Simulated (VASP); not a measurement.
# InSe: molecular dynamics

How do the atoms of InSe move at these temperatures? The start is a cell from a database of measured crystal structures.

Method: LDA; plane waves and PAW (In, Se), in VASP 6.6.1.

The database entry behind the starting cell differs from later determinations by our own check (c about 1.7 % long), so it need not match the best structure at ambient conditions.

### Step 1. Starting point

Symmetry: P6_3/mmc, No. 194, hexagonal system. Conventional cell: a = 4.050 Å, b = 4.050 Å, c = 16.930 Å, α = 90.00°, β = 90.00°, γ = 120.00°. In has 3 Se at 2.52 Å nearest. Nearest to Se lie 3 In at 2.52 Å. Farther neighbours and most contacts between anions are not listed.

Coordinates:

```
In Se
1.0
     4.05000    0.00000    0.00000
    -2.02500    3.50740    0.00000
     0.00000    0.00000   16.93000
In Se
4 4
Direct
  0.66667 0.33333 0.84300
  0.33333 0.66667 0.34300
  0.66667 0.33333 0.65700
  0.33333 0.66667 0.15700
  0.66667 0.33333 0.39800
  0.33333 0.66667 0.89800
  0.66667 0.33333 0.10200
  0.33333 0.66667 0.60200
```

### Step 2. Relax the host

The later steps need the crystal at this functional's own lattice; a raised cutoff keeps the stress reliable while the cell changes.

The input, INCAR:

```
SYSTEM = InSe
PREC = Accurate
ENCUT = 350
EDIFF = 1E-06
NELM = 120
ISMEAR = 0
SIGMA = 0.1
LREAL = .FALSE.
ALGO = Normal
GGA = CA
NBANDS = 26
LORBIT = 11
LWAVE = .FALSE.
LCHARG = .FALSE.
KPAR = 4
LASPH = .TRUE.
IBRION = 2
NSW = 40
ISIF = 3
EDIFFG = -0.02
POTIM = 0.4
```

The input, POSCAR:

```
InSe
1.0
    4.0500000000      0.0000000000      0.0000000000
   -2.0250000000      3.5074028853      0.0000000000
    0.0000000000      0.0000000000     16.9300000000
In Se
4 4
Direct
    0.6666666667      0.3333333333      0.8430000000
    0.3333333333      0.6666666667      0.3430000000
    0.6666666667      0.3333333333      0.6570000000
    0.3333333333      0.6666666667      0.1570000000
    0.6666666667      0.3333333333      0.3980000000
    0.3333333333      0.6666666667      0.8980000000
    0.6666666667      0.3333333333      0.1020000000
    0.3333333333      0.6666666667      0.6020000000
```

The input, KPOINTS:

```
Automatic mesh
0
Gamma
5 5 2
0 0 0
```

PAW data sets: In and Se (LDA family, release 64).

Run with:

```sh
mpirun -np 4 vasp_std
```

What it wrote:

```text
[banner, memory and clock lines left out]
running    4 mpi-ranks, on    1 nodes
 distrk:  each k-point on    1 cores,    4 groups
 distr:  one band on    1 cores,    1 groups

 POSCAR found type information on POSCAR InSe
 POSCAR found :  2 types and       8 ions
 LDA part: xc-table for (Slater(with rela. corr.)+CA(PZ))
 , standard interpolation
 POSCAR, INCAR and KPOINTS ok, starting setup
 FFT: planning ... GRIDC
 FFT: planning ... GRID_SOFT
 FFT: planning ... GRID
 WAVECAR not read
 entering main loop
       N       E                     dE             d eps       ncg     rms          rms(c)
DAV:   1     0.152516553795E+03    0.15252E+03   -0.10450E+04   520   0.803E+02
DAV:   2    -0.174910243187E+02   -0.17001E+03   -0.16423E+03   690   0.154E+02
DAV:   3    -0.325617966807E+02   -0.15071E+02   -0.14988E+02   666   0.517E+01
DAV:   4    -0.328017139989E+02   -0.23992E+00   -0.23958E+00   664   0.746E+00
DAV:   5    -0.328055587654E+02   -0.38448E-02   -0.38415E-02   684   0.903E-01    0.117E+01
DAV:   6    -0.317979396838E+02    0.10076E+01   -0.12522E+00   580   0.392E+00    0.700E+00
DAV:   7    -0.315225762502E+02    0.27536E+00   -0.85003E-01   622   0.307E+00    0.113E+00
DAV:   8    -0.315032684823E+02    0.19308E-01   -0.98951E-02   636   0.125E+00    0.581E-01
DAV:   9    -0.315031740679E+02    0.94414E-04   -0.10333E-02   608   0.434E-01    0.123E-01
DAV:  10    -0.315029385628E+02    0.23551E-03   -0.76786E-04   660   0.107E-01    0.799E-02
DAV:  11    -0.315029511684E+02   -0.12606E-04   -0.11209E-04   636   0.420E-02    0.136E-02
DAV:  12    -0.315029497723E+02    0.13961E-05   -0.54426E-06   684   0.940E-03    0.454E-03
DAV:  13    -0.315029499035E+02   -0.13121E-06   -0.98076E-07   346   0.421E-03
   1 F= -.31502950E+02 E0= -.31500703E+02  d E =-.315029E+02
 curvature:   0.00 expect dE= 0.000E+00 dE for cont linesearch  0.000E+00
 trial: gam= 0.00000 g(F)=  0.178E+01 g(S)=  0.126E+01 ort = 0.000E+00 (trialstep = 0.100E+01)
 search vector abs. value=  0.304E+01
 bond charge predicted
       N       E                     dE             d eps       ncg     rms          rms(c)
DAV:   1    -0.334812107338E+02   -0.19783E+01   -0.58051E+01   536   0.311E+01    0.630E+00
DAV:   2    -0.328392355803E+02    0.64198E+00   -0.39304E+00   598   0.885E+00    0.317E+00
DAV:   3    -0.326828346581E+02    0.15640E+00   -0.70666E-01   580   0.295E+00    0.158E+00
DAV:   4    -0.326457095629E+02    0.37125E-01   -0.34834E-02   554   0.895E-01    0.705E-01
DAV:   5    -0.326359167714E+02    0.97928E-02   -0.18355E-02   560   0.526E-01    0.229E-01
DAV:   6    -0.326360413357E+02   -0.12456E-03   -0.10215E-03   562   0.132E-01    0.118E-01
DAV:   7    -0.326359844938E+02    0.56842E-04   -0.15775E-04   628   0.492E-02    0.484E-02
DAV:   8    -0.326359853697E+02   -0.87590E-06   -0.43839E-05   602   0.253E-02    0.115E-02
DAV:   9    -0.326359867844E+02   -0.14148E-05   -0.60248E-06   544   0.103E-02    0.704E-03
DAV:  10    -0.326359864084E+02    0.37600E-06   -0.10564E-06   322   0.418E-03
   2 F= -.32635986E+02 E0= -.32635897E+02  d E =-.113304E+01
[... from here on, the cycles between the ionic steps are left out ...]
   3 F= -.32677121E+02 E0= -.32676929E+02  d E =-.117417E+01
   4 F= -.33036296E+02 E0= -.33036279E+02  d E =-.359175E+00
   5 F= -.33124874E+02 E0= -.33124729E+02  d E =-.447754E+00
   6 F= -.33224612E+02 E0= -.33223539E+02  d E =-.997374E-01
   7 F= -.33239972E+02 E0= -.33239120E+02  d E =-.115098E+00
   8 F= -.33301107E+02 E0= -.33301005E+02  d E =-.611354E-01
   9 F= -.33303382E+02 E0= -.33303332E+02  d E =-.634099E-01
  10 F= -.33306188E+02 E0= -.33306145E+02  d E =-.280624E-02
  11 F= -.33306682E+02 E0= -.33306642E+02  d E =-.329993E-02
  12 F= -.33308019E+02 E0= -.33307980E+02  d E =-.133734E-02
  13 F= -.33308636E+02 E0= -.33308599E+02  d E =-.195430E-02
  14 F= -.33309336E+02 E0= -.33309296E+02  d E =-.699819E-03
  15 F= -.33311264E+02 E0= -.33311217E+02  d E =-.262762E-02
  16 F= -.33314250E+02 E0= -.33314187E+02  d E =-.561428E-02
  17 F= -.33316557E+02 E0= -.33316452E+02  d E =-.792104E-02
  18 F= -.33317099E+02 E0= -.33316961E+02  d E =-.541713E-03
  19 F= -.33317099E+02 E0= -.33316962E+02  d E =-.541945E-03
 curvature:  -0.50 expect dE=-0.171E-03 dE for cont linesearch -0.829E-06
 trial: gam= 0.34680 g(F)=  0.207E-03 g(S)=  0.135E-03 ort =-0.430E-04 (trialstep = 0.102E+01)
 search vector abs. value=  0.446E-03
 bond charge predicted
       N       E                     dE             d eps       ncg     rms          rms(c)
DAV:   1    -0.333175274316E+02   -0.42826E-03   -0.93295E-03   526   0.412E-01    0.531E-02
DAV:   2    -0.333174149929E+02    0.11244E-03   -0.35611E-04   632   0.846E-02    0.281E-02
DAV:   3    -0.333173612344E+02    0.53758E-04   -0.66306E-05   638   0.354E-02    0.114E-02
DAV:   4    -0.333173536902E+02    0.75442E-05   -0.23792E-05   636   0.193E-02    0.317E-03
DAV:   5    -0.333173537438E+02   -0.53610E-07   -0.17165E-06   424   0.525E-03
  20 F= -.33317354E+02 E0= -.33317188E+02  d E =-.254698E-03
 trial-energy change:   -0.000255  1 .order   -0.000254   -0.000334   -0.000175
 step:   2.1444(harm=  2.1444)  dis= 0.00214  next Energy=   -33.317449 (dE=-0.350E-03)
 reached required accuracy - stopping structural energy minimisation
```

Wall time 5.7 min (4 MPI ranks of Intel Xeon Platinum 8259CL at 2.50GHz (Skylake/Cascade Lake), shared host); peak memory 0.99 GiB.

Lines that name or quote the potential files are left out of all logs, and their timing lines are given in words.

OUTCAR, selected parts (step 2):

```text
ion  position               nearest neighbor table
   1  0.667  0.333  0.843-   6 2.52   6 2.52   6 2.52   3 3.15
   2  0.333  0.667  0.343-   5 2.52   5 2.52   5 2.52   4 3.15
   3  0.667  0.333  0.657-   8 2.52   8 2.52   8 2.52   1 3.15
   4  0.333  0.667  0.157-   7 2.52   7 2.52   7 2.52   2 3.15
   5  0.667  0.333  0.398-   2 2.52   2 2.52   2 2.52
   6  0.333  0.667  0.898-   1 2.52   1 2.52   1 2.52
   7  0.667  0.333  0.102-   4 2.52   4 2.52   4 2.52
   8  0.333  0.667  0.602-   3 2.52   3 2.52   3 2.52

  LATTYP: Found a hexagonal cell.
 ALAT       =     4.0500000000
 C/A-ratio  =     4.1802469136

 Subroutine GETGRP returns: Found 24 space group operations
 (whereof 12 operations were pure point group operations)

The static configuration has the point symmetry D_3d.
 The point group associated with its full space group is D_6h.

 Found     10 irreducible k-points:

   k-points           NKPTS =     10   k-points in BZ     NKDIM =     10   number of bands    NBANDS=     26

   dimension x,y,z NGX =    28 NGY =   28 NGZ =  108
   dimension x,y,z NGXF=    56 NGYF=   56 NGZF=  216

   ENCUT  =  350.0 eV  25.72 Ry    5.07 a.u.   6.18  6.18 25.83*2*pi/ulx,y,z

   NELECT =      36.0000    total number of electrons

 k-points in reciprocal lattice and weights: Automatic mesh
   0.00000000  0.00000000  0.00000000       0.020
   0.20000000  0.00000000  0.00000000       0.120
   0.40000000 -0.00000000  0.00000000       0.120
   0.20000000  0.20000000  0.00000000       0.120
   0.40000000  0.20000000  0.00000000       0.120
   0.00000000  0.00000000  0.50000000       0.020
   0.20000000  0.00000000  0.50000000       0.120
   0.40000000 -0.00000000  0.50000000       0.120
   0.20000000  0.20000000  0.50000000       0.120
   0.40000000  0.20000000  0.50000000       0.120

 average (electrostatic) potential at core
       1 -39.6704       2 -39.6704       3 -39.6704       4 -39.6704       5 -61.0971
       6 -61.0971       7 -61.0971       8 -61.0971

 E-fermi :   3.3505

 k-point     1 :       0.0000    0.0000    0.0000
  band No.  band energies     occupation
    ...
     14       2.0113      2.00000
     15       2.0113      2.00000
     16       2.0967      2.00000
     17       2.0967      2.00000
     18       3.2121      1.94972
     19       3.4890      0.05028
     20       4.9875      0.00000
     21       5.2502      0.00000
     22       5.2653      0.00000
     23       7.3118      0.00000
    ...

 k-point     2 :       0.2000    0.0000    0.0000
  band No.  band energies     occupation
    ...
     14       1.4050      2.00000
     15       1.6041      2.00000
     16       1.7477      2.00000
     17       2.0724      2.00000
     18       2.8125      2.00000
     19       5.0276      0.00000
     20       5.3577      0.00000
     21       5.4187      0.00000
     22       5.8982      0.00000
     23       6.8608      0.00000
    ...

 k-point     3 :       0.4000   -0.0000    0.0000
  band No.  band energies     occupation
    ...
     14       1.0435      2.00000
     15       1.1992      2.00000
     16       1.2506      2.00000
     17       1.3221      2.00000
     18       1.9602      2.00000
     19       4.2658      0.00000
     20       4.4322      0.00000
     21       5.1316      0.00000
     22       5.2341      0.00000
     23       6.4733      0.00000
    ...

  Total       -0.0011269     -0.0011269     -0.0644514      0.0000000     -0.0000000      0.0000000
  in kB       -0.0079886     -0.0079886     -0.4569043      0.0000000     -0.0000000      0.0000000
  external PRESSURE =      -0.1576272 kB  Pullay stress =       0.0000000 kB

  energy-cutoff  :      350.00
  volume of cell :      226.00
      direct lattice vectors                 reciprocal lattice vectors
     3.985765150 -0.000000000  0.000000000     0.250892856  0.144853058 -0.000000000
    -1.992882575  3.451773873  0.000000000     0.000000000  0.289706115 -0.000000000
     0.000000000  0.000000000 16.427199576    -0.000000000 -0.000000000  0.060874648

 POSITION                                       TOTAL-FORCE (eV/Angst)
 -----------------------------------------------------------------------------------
      1.99288      1.15059     13.68657         0.000000      0.000000      0.018976
     -0.00000      2.30118      5.47297         0.000000      0.000000      0.018976
      1.99288      1.15059     10.95423         0.000000     -0.000000     -0.018976
     -0.00000      2.30118      2.74063         0.000000     -0.000000     -0.018976
      1.99288      1.15059      6.75666        -0.000000     -0.000000     -0.013485
     -0.00000      2.30118     14.97026         0.000000     -0.000000     -0.013485
      1.99288      1.15059      1.45694        -0.000000      0.000000      0.013485
     -0.00000      2.30118      9.67054         0.000000      0.000000      0.013485
 -----------------------------------------------------------------------------------
    total drift:                               -0.000000      0.000000      0.000000

  FREE ENERGIE OF THE ION-ELECTRON SYSTEM (eV)
  ---------------------------------------------------
  free  energy   TOTEN  =       -33.3173537438 eV

  energy  without entropy=      -33.3170216016  energy(sigma->0) =      -33.31718767

 reached required accuracy - stopping structural energy minimisation

 total charge
# of ion       s       p       d       tot
------------------------------------------
    1        1.235   1.337   0.187   2.759
    2        1.235   1.337   0.187   2.759
    3        1.235   1.337   0.187   2.759
    4        1.235   1.337   0.187   2.759
    5        1.480   2.332   0.021   3.834
    6        1.480   2.332   0.021   3.834
    7        1.480   2.332   0.021   3.834
    8        1.480   2.332   0.021   3.834
--------------------------------------------------
tot         10.861  14.676   0.834  26.371

[... 3 further parts left out ...]
```

CONTCAR:

```
InSe
   1.00000000000000
     3.9857651497381599   -0.0000000000000000    0.0000000000000000
    -1.9928825748690799    3.4517738731666463    0.0000000000000000
     0.0000000000000000    0.0000000000000000   16.4271995764626837
  In              Se
     4     4
Direct
     0.6666666667000030    0.3333333332999970    0.8331650888806004
     0.3333333332999970    0.6666666667000030    0.3331650888806004
     0.6666666667000030    0.3333333332999970    0.6668349111193996
     0.3333333332999970    0.6666666667000030    0.1668349111193996
     0.6666666667000030    0.3333333332999970    0.4113092555163471
     0.3333333332999970    0.6666666667000030    0.9113092555163473
     0.6666666667000030    0.3333333332999970    0.0886907444836528
     0.3333333332999970    0.6666666667000030    0.5886907444836527
```

The gap is read on the k-mesh alone, so it is an upper bound where the band edges lie off the mesh. The data set In keeps the semicore shell frozen, which is cheaper and a little less accurate. The run keeps the 24 symmetry operations of its start, so it cannot find a distortion of lower symmetry.

Relaxation path:

```csv
step,energy less that of the first step (eV),largest force (eV/Å),pressure (GPa),volume (Å³)
1,0.0000,2.8394,4.80,240.49
2,-1.1330,0.5397,-3.98,266.12
3,-1.1742,0.9363,-2.92,261.47
4,-1.5333,0.3775,-1.86,248.43
5,-1.6219,0.2998,-0.65,238.88
6,-1.7217,0.4040,0.56,232.43
7,-1.7370,0.4948,1.32,228.75
8,-1.7982,0.1589,0.12,230.63
9,-1.8004,0.0824,-0.14,231.04
10,-1.8032,0.0547,-0.13,230.41
11,-1.8037,0.0789,-0.11,230.00
12,-1.8051,0.0632,0.04,229.10
13,-1.8057,0.0884,0.28,227.82
14,-1.8064,0.0847,0.28,227.70
15,-1.8083,0.0733,0.26,227.36
16,-1.8113,0.0502,0.21,226.68
17,-1.8136,0.0148,0.14,225.32
18,-1.8141,0.0266,-0.04,225.99
19,-1.8141,0.0259,-0.04,225.98
20,-1.8144,0.0190,-0.02,226.00
```

```csv
"conventional cell, symmetrised",before,after,change
a (Å),4.050,3.986,-1.6 %
b (Å),4.050,3.986,-1.6 %
c (Å),16.930,16.427,-3.0 %
volume (Å³/atom),30.06,28.25,-6.0 %
```

The atoms that moved most (Å, as changes of fractional coordinates times the final cell):

| atom | dx | dy | dz | length |
| --- | --- | --- | --- | --- |
| Se6 | 0.000 | 0.000 | 0.219 | 0.219 |
| Se5 | 0.000 | 0.000 | 0.219 | 0.219 |
| Se8 | 0.000 | 0.000 | -0.219 | 0.219 |
| Se7 | 0.000 | 0.000 | -0.219 | 0.219 |
| In2 | 0.000 | 0.000 | -0.162 | 0.162 |
| In4 | 0.000 | 0.000 | 0.162 | 0.162 |
| In3 | 0.000 | 0.000 | 0.162 | 0.162 |
| In1 | 0.000 | 0.000 | -0.162 | 0.162 |

The relaxed structure:

```xyz
8
Lattice="3.9858 0.0000 0.0000 -1.9929 3.4518 0.0000 0.0000 0.0000 16.4272" Properties=species:S:1:pos:R:3 pbc="T T T"
In    1.9929    1.1506   13.6866
In    0.0000    2.3012    5.4730
In    1.9929    1.1506   10.9542
In    0.0000    2.3012    2.7406
Se    1.9929    1.1506    6.7567
Se    0.0000    2.3012   14.9703
Se    1.9929    1.1506    1.4569
Se    0.0000    2.3012    9.6705
```

A gap read on the k-mesh alone can miss the band edges.

Numbers from this step:

```yaml
electronic_cycles: 142
electrons: 36
free_energy_toten: -33.32 eV
energy_at_zero_smearing: -33.32 eV
fermi_energy: 3.350 eV
labelled_metallic_from_the_levels_on_this_mesh: no
gap_on_the_k_mesh: 0.2769 eV
least_direct_gap_on_the_k_mesh: 0.2769 eV
```

The run ended after 20 ionic steps, 1.814 eV below its first step, once forces and stress met EDIFFG = -0.02.

[end of part 1 of 6]

[Lines on the potential files, build, host, timing and source positions are cut from VASP's logs without a mark.]

[Logs are printed without paths, hosts, clocks, repeated set-up lines and the standing remarks that a program may print on its own settings, such as how far it seeks lower states.]

[Hosts, paths, dates, database ids (printed as entryN), source tags and the programs' standing remarks are cut or masked in the printed files.]

[Runs that stopped without an error message from VASP are left out.]
